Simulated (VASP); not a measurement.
# VASP on Y3B: levels and jobs varied, part 3 of 6

How do the results for Y3B move with the method? The cell is invented: it takes the structure of a Materials Project entry for GdY3 (space group 221 there), with some of its atoms replaced by other elements, volume scaled by an estimate. It may not be a known or stable phase.

VASP 6.6.1, plane waves and PAW; the level of theory is named at each step.

Still holding for the runs below: The k-mesh is coarse for a metal.

So far. Step 6 (Volume scan with BLYP, volume scale 0.96): The run ends at a pressure of 5.00 GPa.

**7. Volume scan with BLYP, volume scale 0.98**

Level of this step: BLYP, spin-polarised from a ferrimagnetic start; plane waves and PAW (Y_sv, B); invented cell (VASP).

File INCAR:

```
SYSTEM = Y3B
PREC = Accurate
ENCUT = 420
EDIFF = 1E-06
NELM = 100
ISMEAR = 0
SIGMA = 0.05
LREAL = .FALSE.
ALGO = Normal
GGA = B5
ALDAX = 1
AGGAX = 1
AGGAC = 1
ALDAC = 0
NBANDS = 26
ISPIN = 2
MAGMOM = 0.48 -0.34 0.25 0
LMAXMIX = 4
LORBIT = 11
LWAVE = .FALSE.
LCHARG = .FALSE.
KPAR = 2
ISIF = 2
```

File POSCAR:

```
Y3B
1.0
    4.4640011361      0.0000000000      0.0000000000
    0.0000000000      4.4640011361      0.0000000000
    0.0000000000      0.0000000000      4.4640011361
Y B
3 1
Direct
    0.5000000000      0.0000000000      0.5000000000
    0.0000000000      0.5000000000      0.5000000000
    0.5000000000      0.5000000000      0.0000000000
    0.0000000000      0.0000000000      0.0000000000
```

File KPOINTS:

```
Automatic mesh
0
Gamma
5 5 5
0 0 0
```

PAW data sets: Y_sv and B (PBE family, release 64).

Run with:

```console
$ mpirun -np 2 vasp_std
```

The log of the run:

```text
[... set-up lines as in an earlier step ...]
 entering main loop
       N       E                     dE             d eps       ncg     rms          rms(c)
DAV:   1     0.158218397989E+03    0.15822E+03   -0.15960E+04  2808   0.115E+03
DAV:   2    -0.615031760028E+01   -0.16437E+03   -0.15916E+03  3212   0.285E+02
DAV:   3    -0.216718453028E+02   -0.15522E+02   -0.15116E+02  5124   0.507E+01
DAV:   4    -0.222719904693E+02   -0.60015E+00   -0.59491E+00  3744   0.108E+01
[...]
DAV:  12    -0.205130797052E+02    0.18154E-03   -0.17360E-03  4078   0.140E-01    0.649E-02
DAV:  13    -0.205130721917E+02    0.75135E-05   -0.17678E-04  4106   0.545E-02    0.235E-02
DAV:  14    -0.205130726729E+02   -0.48124E-06   -0.83291E-06  3990   0.141E-02
   1 F= -.20513073E+02 E0= -.20512415E+02  d E =-.131532E-02  mag=     0.0001
```

Run time: 24 s. Hardware: 2 MPI ranks of Intel Xeon 6975P-C (Granite Rapids), shared host; peak memory 0.45 GiB.

Parts of OUTCAR (step 7):

```text
  Total        2.0026057      2.0022943      2.0023576     -0.0000000      0.0000000      0.0000000
  in kB       36.0689197     36.0633109     36.0644512     -0.0000000      0.0000000      0.0000000
  external PRESSURE =      36.0655606 kB  Pullay stress =       0.0000000 kB

 POSITION                                       TOTAL-FORCE (eV/Angst)
 -----------------------------------------------------------------------------------
      2.23200      0.00000      2.23200         0.000000      0.000000      0.000000
      0.00000      2.23200      2.23200         0.000000      0.000000      0.000000
      2.23200      2.23200      0.00000         0.000000      0.000000      0.000000
      0.00000      0.00000      0.00000         0.000000      0.000000      0.000000
 -----------------------------------------------------------------------------------
    total drift:                                0.000000      0.000000     -0.000000

  FREE ENERGIE OF THE ION-ELECTRON SYSTEM (eV)
  ---------------------------------------------------
  free  energy   TOTEN  =       -20.5130726729 eV

  energy  without entropy=      -20.5117573512  energy(sigma->0) =      -20.51241501

 magnetization (x)
# of ion       s       p       d       f       tot
--------------------------------------------------
    1       -0.000  -0.000  -0.000  -0.000  -0.000
    2        0.000  -0.000   0.000  -0.000   0.000
    3       -0.000  -0.000  -0.000  -0.000  -0.000
    4       -0.000  -0.000   0.000   0.000  -0.000
--------------------------------------------------
tot         -0.000  -0.000  -0.000  -0.000  -0.000

[... 1 part as in an earlier step ...]

[... 2 further parts left out ...]
[key lines of the parts left out:]
E-fermi :   4.5760
```

The pressure falls from 5.00 to 3.61 GPa.

The run ends at a pressure of 3.61 GPa.

**8. Volume scan with BLYP, volume scale 1**

INCAR is that of step 7.

File POSCAR:

```
Y3B
1.0
    4.4941642209      0.0000000000      0.0000000000
    0.0000000000      4.4941642209      0.0000000000
    0.0000000000      0.0000000000      4.4941642209
Y B
3 1
Direct
    0.5000000000      0.0000000000      0.5000000000
    0.0000000000      0.5000000000      0.5000000000
    0.5000000000      0.5000000000      0.0000000000
    0.0000000000      0.0000000000      0.0000000000
```

KPOINTS is that of step 7.

Run with:

```console
$ mpirun -np 2 vasp_std
```

The log of the run:

```text
[... set-up lines as in an earlier step ...]
 entering main loop
       N       E                     dE             d eps       ncg     rms          rms(c)
DAV:   1     0.155308736329E+03    0.15531E+03   -0.16066E+04  2808   0.114E+03
DAV:   2    -0.615341826929E+01   -0.16146E+03   -0.15677E+03  3242   0.282E+02
DAV:   3    -0.217792919023E+02   -0.15626E+02   -0.15237E+02  5174   0.505E+01
DAV:   4    -0.223274363452E+02   -0.54814E+00   -0.54467E+00  3688   0.106E+01
[...]
DAV:  12    -0.205471659027E+02    0.21049E-03   -0.18340E-03  4102   0.141E-01    0.617E-02
DAV:  13    -0.205471635314E+02    0.23714E-05   -0.18144E-04  4238   0.544E-02    0.238E-02
DAV:  14    -0.205471641473E+02   -0.61595E-06   -0.75333E-06  3976   0.140E-02
   1 F= -.20547164E+02 E0= -.20546420E+02  d E =-.148744E-02  mag=     0.0000
```

The job ended after 24 s (2 MPI ranks; peak memory 0.45 GiB).

Parts of OUTCAR (step 8):

```text
  Total        1.3266425      1.3262632      1.3263604      0.0000000      0.0000000      0.0000000
  in kB       23.4162682     23.4095721     23.4112888      0.0000000      0.0000000      0.0000000
  external PRESSURE =      23.4123763 kB  Pullay stress =       0.0000000 kB

  FREE ENERGIE OF THE ION-ELECTRON SYSTEM (eV)
  ---------------------------------------------------
  free  energy   TOTEN  =       -20.5471641473 eV

  energy  without entropy=      -20.5456767056  energy(sigma->0) =      -20.54642043

 magnetization (x)
# of ion       s       p       d       f       tot
--------------------------------------------------
    1       -0.000  -0.000  -0.000  -0.000  -0.000
    2        0.000   0.000   0.000  -0.000   0.000
    3       -0.000  -0.000  -0.000  -0.000  -0.000
    4       -0.000  -0.000   0.000   0.000  -0.000
--------------------------------------------------
tot         -0.000  -0.000  -0.000  -0.000  -0.000

[... 3 parts as in an earlier step ...]

[... 1 further part left out ...]
[key lines of the parts left out:]
E-fermi :   4.4599
```

The pressure falls from 3.61 to 2.34 GPa.

The run ends at a pressure of 2.34 GPa.

**9. Volume scan with BLYP, volume scale 1.02**

INCAR is that of step 8.

File POSCAR:

```
Y3B
1.0
    4.5239277653      0.0000000000      0.0000000000
    0.0000000000      4.5239277653      0.0000000000
    0.0000000000      0.0000000000      4.5239277653
Y B
3 1
Direct
    0.5000000000      0.0000000000      0.5000000000
    0.0000000000      0.5000000000      0.5000000000
    0.5000000000      0.5000000000      0.0000000000
    0.0000000000      0.0000000000      0.0000000000
```

KPOINTS is that of step 8.

Run with:

```console
$ mpirun -np 2 vasp_std
```

The log of the run:

```text
[... set-up lines as in an earlier step ...]
 entering main loop
       N       E                     dE             d eps       ncg     rms          rms(c)
DAV:   1     0.155721437680E+03    0.15572E+03   -0.16061E+04  2808   0.114E+03
DAV:   2    -0.645841062894E+01   -0.16218E+03   -0.15740E+03  3266   0.282E+02
DAV:   3    -0.217673735340E+02   -0.15309E+02   -0.14873E+02  5182   0.501E+01
DAV:   4    -0.223691937438E+02   -0.60182E+00   -0.59587E+00  3768   0.108E+01
[...]
DAV:  14    -0.205676706736E+02   -0.15628E-05   -0.69507E-06  3960   0.140E-02    0.124E-02
DAV:  15    -0.205676723343E+02   -0.16607E-05   -0.18285E-06  2788   0.706E-03    0.134E-02
DAV:  16    -0.205676726405E+02   -0.30616E-06   -0.35192E-06  3416   0.795E-03
   1 F= -.20567673E+02 E0= -.20566766E+02  d E =-.181296E-02  mag=     0.0000
```

Wall time 27 s (2 MPI ranks); peak memory 0.45 GiB; 51 s of CPU time.

OUTCAR, selected parts (step 9):

```text
  Total        0.7013564      0.7012132      0.7012795     -0.0000000      0.0000000      0.0000000
  in kB       12.1367490     12.1342706     12.1354182     -0.0000000      0.0000000      0.0000000
  external PRESSURE =      12.1354793 kB  Pullay stress =       0.0000000 kB

 POSITION                                       TOTAL-FORCE (eV/Angst)
 -----------------------------------------------------------------------------------
      2.26196      0.00000      2.26196         0.000000      0.000000      0.000000
      0.00000      2.26196      2.26196         0.000000      0.000000      0.000000
      2.26196      2.26196      0.00000         0.000000      0.000000      0.000000
      0.00000      0.00000      0.00000         0.000000      0.000000      0.000000
 -----------------------------------------------------------------------------------
    total drift:                                0.000000      0.000000     -0.000000

  FREE ENERGIE OF THE ION-ELECTRON SYSTEM (eV)
  ---------------------------------------------------
  free  energy   TOTEN  =       -20.5676726405 eV

  energy  without entropy=      -20.5658596812  energy(sigma->0) =      -20.56676616

 magnetization (x)
# of ion       s       p       d       f       tot
--------------------------------------------------
    1        0.000   0.000   0.000   0.000   0.000
    2       -0.000  -0.000  -0.000   0.000  -0.000
    3        0.000   0.000   0.000   0.000   0.000
    4       -0.000  -0.000   0.000   0.000  -0.000
--------------------------------------------------
tot          0.000   0.000   0.000   0.000   0.000

[... 1 part as in an earlier step ...]

[... 2 further parts left out ...]
[key lines of the parts left out:]
E-fermi :   4.3487
```

The pressure falls from 2.34 to 1.21 GPa.

The run ends at a pressure of 1.21 GPa.

**10. Volume scan with BLYP, volume scale 1.04**

INCAR is that of step 9.

File POSCAR:

```
Y3B
1.0
    4.5533047427      0.0000000000      0.0000000000
    0.0000000000      4.5533047427      0.0000000000
    0.0000000000      0.0000000000      4.5533047427
Y B
3 1
Direct
    0.5000000000      0.0000000000      0.5000000000
    0.0000000000      0.5000000000      0.5000000000
    0.5000000000      0.5000000000      0.0000000000
    0.0000000000      0.0000000000      0.0000000000
```

KPOINTS is that of step 9.

Run with:

```console
$ mpirun -np 2 vasp_std
```

The log of the run:

```text
[... set-up lines as in an earlier step ...]
 entering main loop
       N       E                     dE             d eps       ncg     rms          rms(c)
DAV:   1     0.153884377585E+03    0.15388E+03   -0.16097E+04  2808   0.114E+03
DAV:   2    -0.649302758418E+01   -0.16038E+03   -0.15565E+03  3266   0.279E+02
DAV:   3    -0.218028463044E+02   -0.15310E+02   -0.14985E+02  5148   0.498E+01
DAV:   4    -0.224015057696E+02   -0.59866E+00   -0.59048E+00  3806   0.108E+01
[...]
DAV:  14    -0.205757493281E+02   -0.21446E-05   -0.82032E-06  4058   0.146E-02    0.117E-02
DAV:  15    -0.205757511891E+02   -0.18610E-05   -0.18914E-06  2832   0.712E-03    0.136E-02
DAV:  16    -0.205757514450E+02   -0.25592E-06   -0.31709E-06  3244   0.749E-03
   1 F= -.20575751E+02 E0= -.20574597E+02  d E =-.230855E-02  mag=     0.0000
```

It took 27 s on 2 MPI ranks; peak memory 0.45 GiB.

Parts of OUTCAR (step 10):

```text
  Total        0.0993175      0.0991585      0.0992547     -0.0000000      0.0000000      0.0000000
  in kB        1.6856067      1.6829082      1.6845414     -0.0000000      0.0000000      0.0000000
  external PRESSURE =       1.6843521 kB  Pullay stress =       0.0000000 kB

 POSITION                                       TOTAL-FORCE (eV/Angst)
 -----------------------------------------------------------------------------------
      2.27665      0.00000      2.27665         0.000000      0.000000      0.000000
      0.00000      2.27665      2.27665         0.000000      0.000000      0.000000
      2.27665      2.27665      0.00000         0.000000      0.000000      0.000000
      0.00000      0.00000      0.00000         0.000000      0.000000      0.000000
 -----------------------------------------------------------------------------------
    total drift:                                0.000000      0.000000     -0.000000

  FREE ENERGIE OF THE ION-ELECTRON SYSTEM (eV)
  ---------------------------------------------------
  free  energy   TOTEN  =       -20.5757514450 eV

  energy  without entropy=      -20.5734428944  energy(sigma->0) =      -20.57459717

 magnetization (x)
# of ion       s       p       d       f       tot
--------------------------------------------------
    1        0.000   0.000   0.000   0.000   0.000
    2       -0.000  -0.000  -0.000   0.000  -0.000
    3        0.000   0.000   0.000   0.000   0.000
    4        0.000   0.000   0.000   0.000   0.000
--------------------------------------------------
tot          0.000   0.000   0.000   0.000   0.000

[... 1 part as in an earlier step ...]

[... 2 further parts left out ...]
[key lines of the parts left out:]
E-fermi :   4.2418
```

The pressure falls from 1.21 to 0.17 GPa.

The run ends at a pressure of 0.17 GPa.

**11. Volume scan with BLYP, volume scale 1.06**

A prediction first. A parabola through the 6 pressures of evenly scaled cells so far, P = 2.35 -60.1 t +120 t² GPa with t = ln(V/V₁) and V₁ the volume at scale 1, gives -0.75 GPa at t = +0.0583.

INCAR is that of step 10.

File POSCAR:

```
Y3B
1.0
    4.5823074657      0.0000000000      0.0000000000
    0.0000000000      4.5823074657      0.0000000000
    0.0000000000      0.0000000000      4.5823074657
Y B
3 1
Direct
    0.5000000000      0.0000000000      0.5000000000
    0.0000000000      0.5000000000      0.5000000000
    0.5000000000      0.5000000000      0.0000000000
    0.0000000000      0.0000000000      0.0000000000
```

KPOINTS is that of step 10.

Run with:

```console
$ mpirun -np 2 vasp_std
```

The log of the run:

```text
[... set-up lines as in an earlier step ...]
 entering main loop
       N       E                     dE             d eps       ncg     rms          rms(c)
DAV:   1     0.154585378188E+03    0.15459E+03   -0.15990E+04  2808   0.114E+03
DAV:   2    -0.668565058449E+01   -0.16127E+03   -0.15658E+03  3284   0.280E+02
DAV:   3    -0.218467781675E+02   -0.15161E+02   -0.14794E+02  5220   0.499E+01
DAV:   4    -0.224209668666E+02   -0.57419E+00   -0.56925E+00  3824   0.107E+01
[...]
DAV:  14    -0.205725779077E+02   -0.14735E-05   -0.87115E-06  4156   0.151E-02    0.107E-02
DAV:  15    -0.205725800096E+02   -0.21019E-05   -0.21822E-06  2860   0.795E-03    0.135E-02
DAV:  16    -0.205725801734E+02   -0.16378E-06   -0.33422E-06  3268   0.769E-03
   1 F= -.20572580E+02 E0= -.20571106E+02  d E =-.294822E-02  mag=     0.0000
```

Run time: 25 s. Hardware: 2 MPI ranks; peak memory 0.48 GiB; 46 s of CPU time.

From OUTCAR (step 11):

```text
  Total       -0.4684972     -0.4686243     -0.4685896      0.0000000      0.0000000      0.0000000
  in kB       -7.8012622     -7.8033795     -7.8028008      0.0000000      0.0000000      0.0000000
  external PRESSURE =      -7.8024808 kB  Pullay stress =       0.0000000 kB

 POSITION                                       TOTAL-FORCE (eV/Angst)
 -----------------------------------------------------------------------------------
      2.29115      0.00000      2.29115         0.000000      0.000000      0.000000
      0.00000      2.29115      2.29115         0.000000      0.000000      0.000000
      2.29115      2.29115      0.00000         0.000000      0.000000      0.000000
      0.00000      0.00000      0.00000         0.000000      0.000000      0.000000
 -----------------------------------------------------------------------------------
    total drift:                                0.000000     -0.000000     -0.000000

  FREE ENERGIE OF THE ION-ELECTRON SYSTEM (eV)
  ---------------------------------------------------
  free  energy   TOTEN  =       -20.5725801734 eV

  energy  without entropy=      -20.5696319497  energy(sigma->0) =      -20.57110606

[... 2 parts as in an earlier step ...]

[... 2 further parts left out ...]
[key lines of the parts left out:]
E-fermi :   4.1389
```

The pressure falls from 0.17 to -0.78 GPa, so it vanishes between these two volumes. The parabola predicted -0.75 GPa, +0.03 GPa off.

**12. Side by side**

Times are for 2 MPI ranks of Intel Xeon 6975P-C (Granite Rapids), shared host. The series side by side:

```
no.  volume scale  energy above the lowest point (meV/atom)  pressure (GPa)  time  memory (GiB)
  1          0.94                                     44.21           6.527  26 s          0.45
  2          0.96                                     27.82           5.003  26 s          0.45
  3          0.98                                     15.55           3.607  24 s          0.45
  4             1                                      7.04           2.341  24 s          0.45
  5          1.02                                      1.96           1.214  27 s          0.45
  6          1.04                                         0          0.1684  27 s          0.45
  7          1.06                                      0.87         -0.7802  25 s          0.48
```

**13. Fit for BLYP**

This step: Birch-Murnaghan fit, BLYP; plane waves and PAW; invented cell (VASP 6.6.1).

No new run; the numbers come from the runs before.

Numbers from this step:

```
pressure derivative of the bulk modulus : 3.835
r.m.s. error of the fit                 : 2.15e-6 eV/atom
minimum inside the sampled range        : yes
bulk modulus                            : 51.44 GPa
equilibrium volume of the fit           : 23.68 Å³/atom
```

Energy above the fitted minimum against volume:

```
volume (Å³/atom)  energy above the fitted minimum (eV/atom)
           21.33                                     0.0443
           21.79                                     0.0279
           22.24                                     0.0156
           22.69                                    0.00709
           23.15                                    0.00201
           23.60                                     4.7e-5
           24.05                                     9.2e-4
```

(Part 3 of 6 ends here.)

[Lines on the potential files, build, host, timing and source positions are cut from VASP's logs without a mark.]

[Logs are printed without paths, hosts, clocks, repeated set-up lines and the standing remarks that a program may print on its own settings, such as how far it seeks lower states.]

[Hosts, paths, dates, database ids (printed as entryN), source tags and the programs' standing remarks are cut or masked in the printed files.]

[A measured line is paired with the nearest computed mode of its activity, which favours agreement.]

[In band tables of VASP the shares of atoms and orbitals are scaled to a sum of 1 inside the atoms' spheres.]
